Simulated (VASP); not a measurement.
# NbReSi (P-62m) in VASP: single point with r2SCAN

Aim: the single point of NbReSi with r2SCAN.

Program: VASP 6.6.1. These are calculated values, not measurements. Logs are shortened: lines on timing, memory, paths and dates and some standing lists are left out, and cuts for length are marked.

## (1) The cell of the first run

The structure is hexagonal, space group P-62m (No. 189). Conventional cell: a = 6.829 Å, b = 6.829 Å, c = 3.308 Å, α = 90.00°, β = 90.00°, γ = 120.00°. Nb (site symmetry m2m) has 5 Si at 2.66 to 2.75 Å and 6 Re at 2.85 to 2.92 Å and 6 Nb at 3.31 to 3.61 Å within 3.7 Å. Within 3.4 Å of Si (site symmetry -6) lie 3 Re at 2.57 Å and 6 Nb at 2.66 Å and 2 Si at 3.31 Å. Within 3.4 Å of Si (site symmetry -62m) lie 6 Re at 2.42 Å and 3 Nb at 2.75 Å and 2 Si at 3.31 Å. Re (site symmetry m2m) has 4 Si at 2.42 to 2.57 Å and 6 Nb at 2.85 to 2.92 Å and 4 Re at 3.05 to 3.31 Å within 3.4 Å.

## (2) Single point, r2SCAN

The input, POSCAR:

```
NbReSi
1.0
    6.8293200740      0.0000000000      0.0000000000
   -3.4146600370      5.9143646746      0.0000000000
    0.0000000000      0.0000000000      3.3082492887
Nb Si Re
3 3 3
Direct
    0.4022774930      0.4022774930      0.5000000000
    0.5977225070      0.0000000000      0.5000000000
    0.0000000000      0.5977225070      0.5000000000
    0.6666666667      0.3333333333      0.0000000000
    0.3333333333      0.6666666667      0.0000000000
    0.0000000000      0.0000000000      0.5000000000
    0.7422440494      0.7422440494      0.0000000000
    0.2577559506      0.0000000000      0.0000000000
    0.0000000000      0.2577559506      0.0000000000
```

The input, INCAR.step1:

```
SYSTEM = NbReSi
PREC = Accurate
ENCUT = 520
ISMEAR = 0
SIGMA = 0.1
LREAL = .FALSE.
LASPH = .TRUE.
NELM = 100
NBANDS = 46
GGA = PE
ALGO = Normal
EDIFF = 1E-4
LWAVE = .TRUE.
LCHARG = .FALSE.
```

The input, INCAR.step2:

```
SYSTEM = NbReSi
PREC = Accurate
ENCUT = 520
EDIFF = 1E-6
ISMEAR = 0
SIGMA = 0.1
LREAL = .FALSE.
LASPH = .TRUE.
NELM = 100
ALGO = Normal
ISIF = 2
LWAVE = .FALSE.
LCHARG = .TRUE.
METAGGA = R2SCAN
LMIXTAU = .TRUE.
LELF = .TRUE.
LVHAR = .TRUE.
NBANDS = 46
ISTART = 1
```

The input, KPOINTS:

```
Automatic mesh
0
G
  6 6 12
  0 0 0
```

Potentials or basis: VASP PAW PBE potentials, release 64 (Nb_sv, Si, Re).

On the command line:

```console
$ cat potpaw_PBE.64/Nb_sv/POTCAR potpaw_PBE.64/Si/POTCAR potpaw_PBE.64/Re/POTCAR > POTCAR
$ cp INCAR.step1 INCAR
$ mpirun -np 1 vasp_std > vasp.out
$ cp INCAR.step2 INCAR
$ mpirun -np 1 vasp_std > vasp.out
```

OUTCAR:

```text
SYSTEM = NbReSi
   PREC = Accurate
   ENCUT = 520
   EDIFF = 1E-6
   ISMEAR = 0
   LREAL = .FALSE.
   LASPH = .TRUE.
   NELM = 100
   ISIF = 2
   METAGGA = R2SCAN
   ISTART = 1

 ion  position               nearest neighbor table
   1  0.402  0.402  0.500-   5 2.66   5 2.66   4 2.66   4 2.66   6 2.75   7 2.85   7 2.85   8 2.92
                             8 2.92   9 2.92   9 2.92
   2  0.598  0.000  0.500-   4 2.66   4 2.66   5 2.66   5 2.66   6 2.75   8 2.85   8 2.85   9 2.92
                             7 2.92   7 2.92   9 2.92
   3  0.000  0.598  0.500-   5 2.66   5 2.66   4 2.66   4 2.66   6 2.75   9 2.85   9 2.85   8 2.92
                             8 2.92   7 2.92   7 2.92
   4  0.667  0.333  0.000-   9 2.57   8 2.57   7 2.57   2 2.66   2 2.66   3 2.66   3 2.66   1 2.66
                             1 2.66
   5  0.333  0.667  0.000-   8 2.57   9 2.57   7 2.57   3 2.66   3 2.66   2 2.66   2 2.66   1 2.66
                             1 2.66
   6  0.000  0.000  0.500-   7 2.42   9 2.42   7 2.42   9 2.42   8 2.42   8 2.42   1 2.75   3 2.75
                             2 2.75
   7  0.742  0.742  0.000-   6 2.42   6 2.42   4 2.57   5 2.57   1 2.85   1 2.85   2 2.92   2 2.92
                             3 2.92   3 2.92   9 3.05   8 3.05
   8  0.258  0.000  0.000-   6 2.42   6 2.42   5 2.57   4 2.57   2 2.85   2 2.85   1 2.92   3 2.92
                             3 2.92   1 2.92   9 3.05   7 3.05
   9  0.000  0.258  0.000-   6 2.42   6 2.42   4 2.57   5 2.57   3 2.85   3 2.85   2 2.92   2 2.92
                             1 2.92   1 2.92   7 3.05   8 3.05

  LATTYP: Found a hexagonal cell.
 ALAT       =     6.8293200740
 C/A-ratio  =     0.4844185443

  Lattice vectors:

 A1 = (   6.8293200740,   0.0000000000,   0.0000000000)
 A2 = (  -3.4146600370,   5.9143646746,   0.0000000000)
 A3 = (   0.0000000000,   0.0000000000,   3.3082492887)

Analysis of symmetry for initial positions (statically):
=====================================================================
 Subroutine PRICEL returns:
 Original cell was already a primitive cell.

 Routine SETGRP: Setting up the symmetry group for a
 hexagonal supercell.

 Subroutine GETGRP returns: Found 12 space group operations
 (whereof 12 operations were pure point group operations)
 out of a pool of 24 trial point group operations.

The static configuration has the point symmetry D_3h.

Analysis of symmetry for dynamics (positions and initial velocities):
=====================================================================
 Subroutine PRICEL returns:
 Original cell was already a primitive cell.

 Routine SETGRP: Setting up the symmetry group for a
 hexagonal supercell.

 Subroutine GETGRP returns: Found 12 space group operations
 (whereof 12 operations were pure point group operations)
 out of a pool of 24 trial point group operations.

The dynamic configuration has the point symmetry D_3h.

 Subroutine INISYM returns: Found 12 space group operations
 (whereof 12 operations are pure point group operations),
 and found     1 'primitive' translations

----------------------------------------------------------------------------------------

                                     Primitive cell

  volume of cell :     133.6238

  direct lattice vectors                    reciprocal lattice vectors
     6.829320074  0.000000000  0.000000000     0.146427461  0.084539934  0.000000000
    -3.414660037  5.914364675  0.000000000     0.000000000  0.169079868  0.000000000
     0.000000000  0.000000000  3.308249289     0.000000000  0.000000000  0.302274681

  length of vectors
     6.829320074  6.829320074  3.308249289     0.169079868  0.169079868  0.302274681

  position of ions in fractional coordinates (direct lattice)
     0.402277493  0.402277493  0.500000000
     0.597722507  0.000000000  0.500000000
     0.000000000  0.597722507  0.500000000
     0.666666667  0.333333333  0.000000000
     0.333333333  0.666666667  0.000000000
     0.000000000  0.000000000  0.500000000
     0.742244049  0.742244049  0.000000000
     0.257755951  0.000000000  0.000000000
     0.000000000  0.257755951  0.000000000

  ion indices of the primitive-cell ions
   primitive index   ion index
                 1           1
                 2           2
                 3           3
                 4           4
                 5           5
                 6           6
                 7           7
                 8           8
                 9           9

----------------------------------------------------------------------------------------

 KPOINTS: Automatic mesh

Automatic generation of k-mesh.
 Grid dimensions read from file:
 generate k-points for:    6    6   12

 Generating k-lattice:

  Cartesian coordinates                     Fractional coordinates (reciprocal lattice)
     0.024404577  0.014089989  0.000000000     0.166666667  0.000000000  0.000000000
     0.000000000  0.028179978  0.000000000     0.000000000  0.166666667  0.000000000
     0.000000000  0.000000000  0.025189557     0.000000000  0.000000000  0.083333333

  Length of vectors
     0.028179978  0.028179978  0.025189557

  Shift w.r.t. Gamma in fractional coordinates (k-lattice)
     0.000000000  0.000000000  0.000000000

 Subroutine IBZKPT returns following result:
 ===========================================

 Found     49 irreducible k-points:

 Following reciprocal coordinates:
            Coordinates               Weight
  0.000000  0.000000  0.000000      1.000000
  0.166667  0.000000  0.000000      6.000000
  0.333333  0.000000  0.000000      6.000000
  0.500000  0.000000  0.000000      3.000000
  0.166667  0.166667  0.000000      6.000000
  0.333333  0.166667  0.000000     12.000000
[... 16 lines left out ...]
  0.166667  0.000000  0.250000     12.000000
  0.333333  0.000000  0.250000     12.000000
 [... further k-points ...]
   k-points           NKPTS =     49   k-points in BZ     NKDIM =     49   number of bands    NBANDS=     46
   number of dos      NEDOS =    301   number of ions     NIONS =      9
   total plane-waves  NPLWV =  81648
   dimension x,y,z NGX =    54 NGY =   54 NGZ =   28
   dimension x,y,z NGXF=   108 NGYF=  108 NGZF=   56
   ions per type =               3   3   3
   NGX,Y,Z   is equivalent  to a cutoff of  13.15, 13.15, 14.07 a.u.
   NGXF,Y,Z  is equivalent  to a cutoff of  26.29, 26.29, 28.14 a.u.
 SYSTEM =  NbReSi
   PREC   = accura    normal or accurate (medium, high low for compatibility)
   ISTART =      1    job   : 0-new  1-cont  2-samecut
   ICHARG =      0    charge: 1-file 2-atom 10-const
   ISPIN  =      1    spin polarized calculation?
   LNONCOLLINEAR =      F non collinear calculations
   LSORBIT =      F    spin-orbit coupling
   LASPH  =      T    aspherical Exc in radial PAW
   ENCUT  =  520.0 eV  38.22 Ry    6.18 a.u.  12.70 12.70  6.15*2*pi/ulx,y,z
   NELM   =    100;   NELMIN=  2; NELMDL=  0     # of ELM steps
   EDIFF  = 0.1E-05   stopping-criterion for ELM
   LREAL  =      F    real-space projection
   EDIFFG = 0.1E-04   stopping-criterion for IOM
   NSW    =      0    number of steps for IOM
   IBRION =     -1    ionic relax: 0-MD 1-quasi-New 2-CG
   NFREE  =      0    steps in history (QN), initial steepest desc. (CG)
   ISIF   =      2    stress and relaxation
   ISYM   =      2    0-nonsym 1-usesym 2-fastsym
   POTIM  = 0.5000    time-step for ionic-motion
   TEBEG  =    0.0;   TEEND  =   0.0 temperature during run
   PSTRESS=    0.0 pullay stress
   NELECT =      72.0000    total number of electrons
   NUPDOWN=      -1.0000    fix difference up-down
   EMIN   =  10.00;   EMAX   =-10.00  energy-range for DOS
   EFERMI =   0.00;   METHOD = LEGACY
   ISMEAR =     0;   SIGMA  =   0.10  broadening in eV -4-tet -1-fermi 0-gaus
   EFERMI_NEDOS =   21; number of points for ismear=-14 and -15
   IALGO  =     38    algorithm
   IMIX   =      4    mixing-type and parameters
     AMIX     =   0.40;   BMIX     =  1.00
     AMIX_MAG =   1.60;   BMIX_MAG =  1.00
  volume/ion in A,a.u.               =      14.85       100.19
  Fermi-wavevector in a.u.,A,eV,Ry     =   1.332164  2.517425 24.145732  1.774661
  Thomas-Fermi vector in A             =   2.461120
   LORBIT       =      0    0 simple, 1 ext, 2 COOP (PROOUT), +10 PAW based schemes
   METAGGA = R2SCAN    functional components
   LHFCALC =     F    Hartree Fock is set to
   AEXX    =    0.0000 exact exchange contribution
   IVDW    =     0    specifies the selected vdW correction
   LEPSILON=     F    determine dielectric tensor
   LRPA    =     F    only Hartree local field effects (RPA)
 non-spin polarized calculation
 Gauss-broadening in eV      SIGMA  =   0.10
  energy-cutoff  :      520.00
  volume of cell :      133.62
 maximum number of plane-waves:      3624
 NGX is ok and might be reduce to    54
   NGX = 25   NGY = 25   NGZ = 13

 number of electron      72.0000001 magnetization

 Free energy of the ion-electron system (eV)
  ---------------------------------------------------
  ext. energy  EPLUGINS =         0.00000000
  ---------------------------------------------------
  free energy    TOTEN  =      -263.32304402 eV

  energy without entropy =     -263.29346839  energy(sigma->0) =     -263.30825620

 E-fermi :  11.1397     XC(G=0): -13.8351

 val. band max:       11.1366088588   @ k =   0.3333   0.1667   0.3333
 cond. band min:      11.1459453608   @ k =   0.3333   0.0000   0.2500
 fundamental gap:      0.0093365020
 Fermi energy:        11.1397220406

 k-point     1 :       0.0000    0.0000    0.0000
  band No.  band energies     occupation
      1     -46.2384      2.00000
      2     -46.2264      2.00000
      3     -46.2264      2.00000
      4     -21.7826      2.00000
      5     -21.6897      2.00000
      6     -21.6897      2.00000
[... 38 lines left out ...]
     45      12.6340      0.00000
     46      13.0803      0.00000

 k-point     2 :       0.1667    0.0000    0.0000
  band No.  band energies     occupation
      1     -46.2377      2.00000
      2     -46.2271      2.00000
      3     -46.2266      2.00000
      4     -21.7783      2.00000
      5     -21.6927      2.00000
      6     -21.6815      2.00000
[... 1070 lines left out ...]
 k-point    24 :       0.3333    0.0000    0.2500
  band No.  band energies     occupation
      1     -46.2249      2.00000
      2     -46.2188      2.00000
      3     -46.2167      2.00000
      4     -21.7431      2.00000
      5     -21.6795      2.00000
      6     -21.6476      2.00000
[... 38 lines left out ...]
     45      13.2340      0.00000
     46      13.4252      0.00000

 [... further k-points ...]
[... 5 lines left out ...]
  --------------------------------------------------------------------------------------
  -------------------------------------------------------------------------------------
  Total        0.1940643      0.1940643      0.1668508      0.0000000      0.0000000      0.0000000
  in kB        2.3268718      2.3268718      2.0005762      0.0000000      0.0000000      0.0000000
  external PRESSURE =       2.2181066 kB  Pullay stress =       0.0000000 kB

 VOLUME and BASIS-vectors are now :
 -----------------------------------------------------------------------------
  energy-cutoff  :      520.00
  volume of cell :      133.62
      direct lattice vectors                 reciprocal lattice vectors
     6.829320074  0.000000000  0.000000000     0.146427461  0.084539934  0.000000000
    -3.414660037  5.914364675  0.000000000     0.000000000  0.169079868  0.000000000
     0.000000000  0.000000000  3.308249289     0.000000000  0.000000000  0.302274681

 POSITION                                       TOTAL-FORCE (eV/Angst)
 -----------------------------------------------------------------------------------
      1.37364      2.37922      1.65412         0.005885      0.010193      0.000000
      4.08204      0.00000      1.65412        -0.011769      0.000000     -0.000000
     -2.04102      3.53515      1.65412         0.005885     -0.010193     -0.000000
      3.41466      1.97145      0.00000         0.000000     -0.000000     -0.000000
     -0.00000      3.94291      0.00000         0.000000      0.000000     -0.000000
      0.00000      0.00000      1.65412         0.000000      0.000000     -0.000000
      2.53451      4.38990      0.00000        -0.028138     -0.048736     -0.000000
      1.76030      0.00000      0.00000         0.056276      0.000000     -0.000000
     -0.88015      1.52446      0.00000        -0.028138      0.048736     -0.000000
 -----------------------------------------------------------------------------------
    total drift:                               -0.000023     -0.000040     -0.000001

  FREE ENERGIE OF THE ION-ELECTRON SYSTEM (eV)
  ---------------------------------------------------
  free  energy   TOTEN  =      -263.3230440183 eV

  energy  without entropy=     -263.2934683853  energy(sigma->0) =     -263.30825620
```

Run time: 59 min. Hardware: 1 thread of Intel Xeon Platinum 8375C at 2.90GHz (Ice Lake), shared host; peak memory 0.48 GiB.

What came out:

```
Free energy            : -263.3230 eV
Pressure               : 0.2 GPa
Largest force          : 0.056 eV/Å
Band gap on the k mesh : zero (bands 36 and 37 overlap by 1.16 eV)
```

Forces on the atoms (eV/Å):
```
Nb   0.006  0.010  0.000
Nb  -0.012  0.000  0.000
Nb   0.006 -0.010  0.000
Si   0.000  0.000  0.000
Si   0.000  0.000  0.000
Si   0.000  0.000  0.000
Re  -0.028 -0.049  0.000
Re   0.056  0.000  0.000
Re  -0.028  0.049  0.000
```

Levels at points of the mesh, in eV from the Fermi level:
| k point | band 33 | band 34 | band 35 | band 36 | band 37 | band 38 | band 39 | band 40 |
| --- | --- | --- | --- | --- | --- | --- | --- | --- |
| (0.00, 0.00, 0.00) | -1.90 | -0.81 | -0.55 | -0.55 | 0.11 | 0.11 | 0.50 | 0.63 |
| (0.50, 0.00, 0.00) | -1.26 | -1.22 | -1.19 | -0.97 | -0.25 | 0.22 | 0.23 | 0.39 |
| (0.00, 0.00, 0.50) | -1.72 | -1.63 | -1.63 | 0.55 | 0.55 | 0.87 | 0.94 | 0.94 |
| (0.50, 0.00, 0.50) | -2.19 | -2.15 | -1.97 | 0.07 | 0.80 | 1.10 | 1.12 | 1.16 |

Caveat: the PAW data sets were made with another functional, which shifts forces and pressure a little; spin-orbit coupling is left out, which moves the levels of the heavy elements.
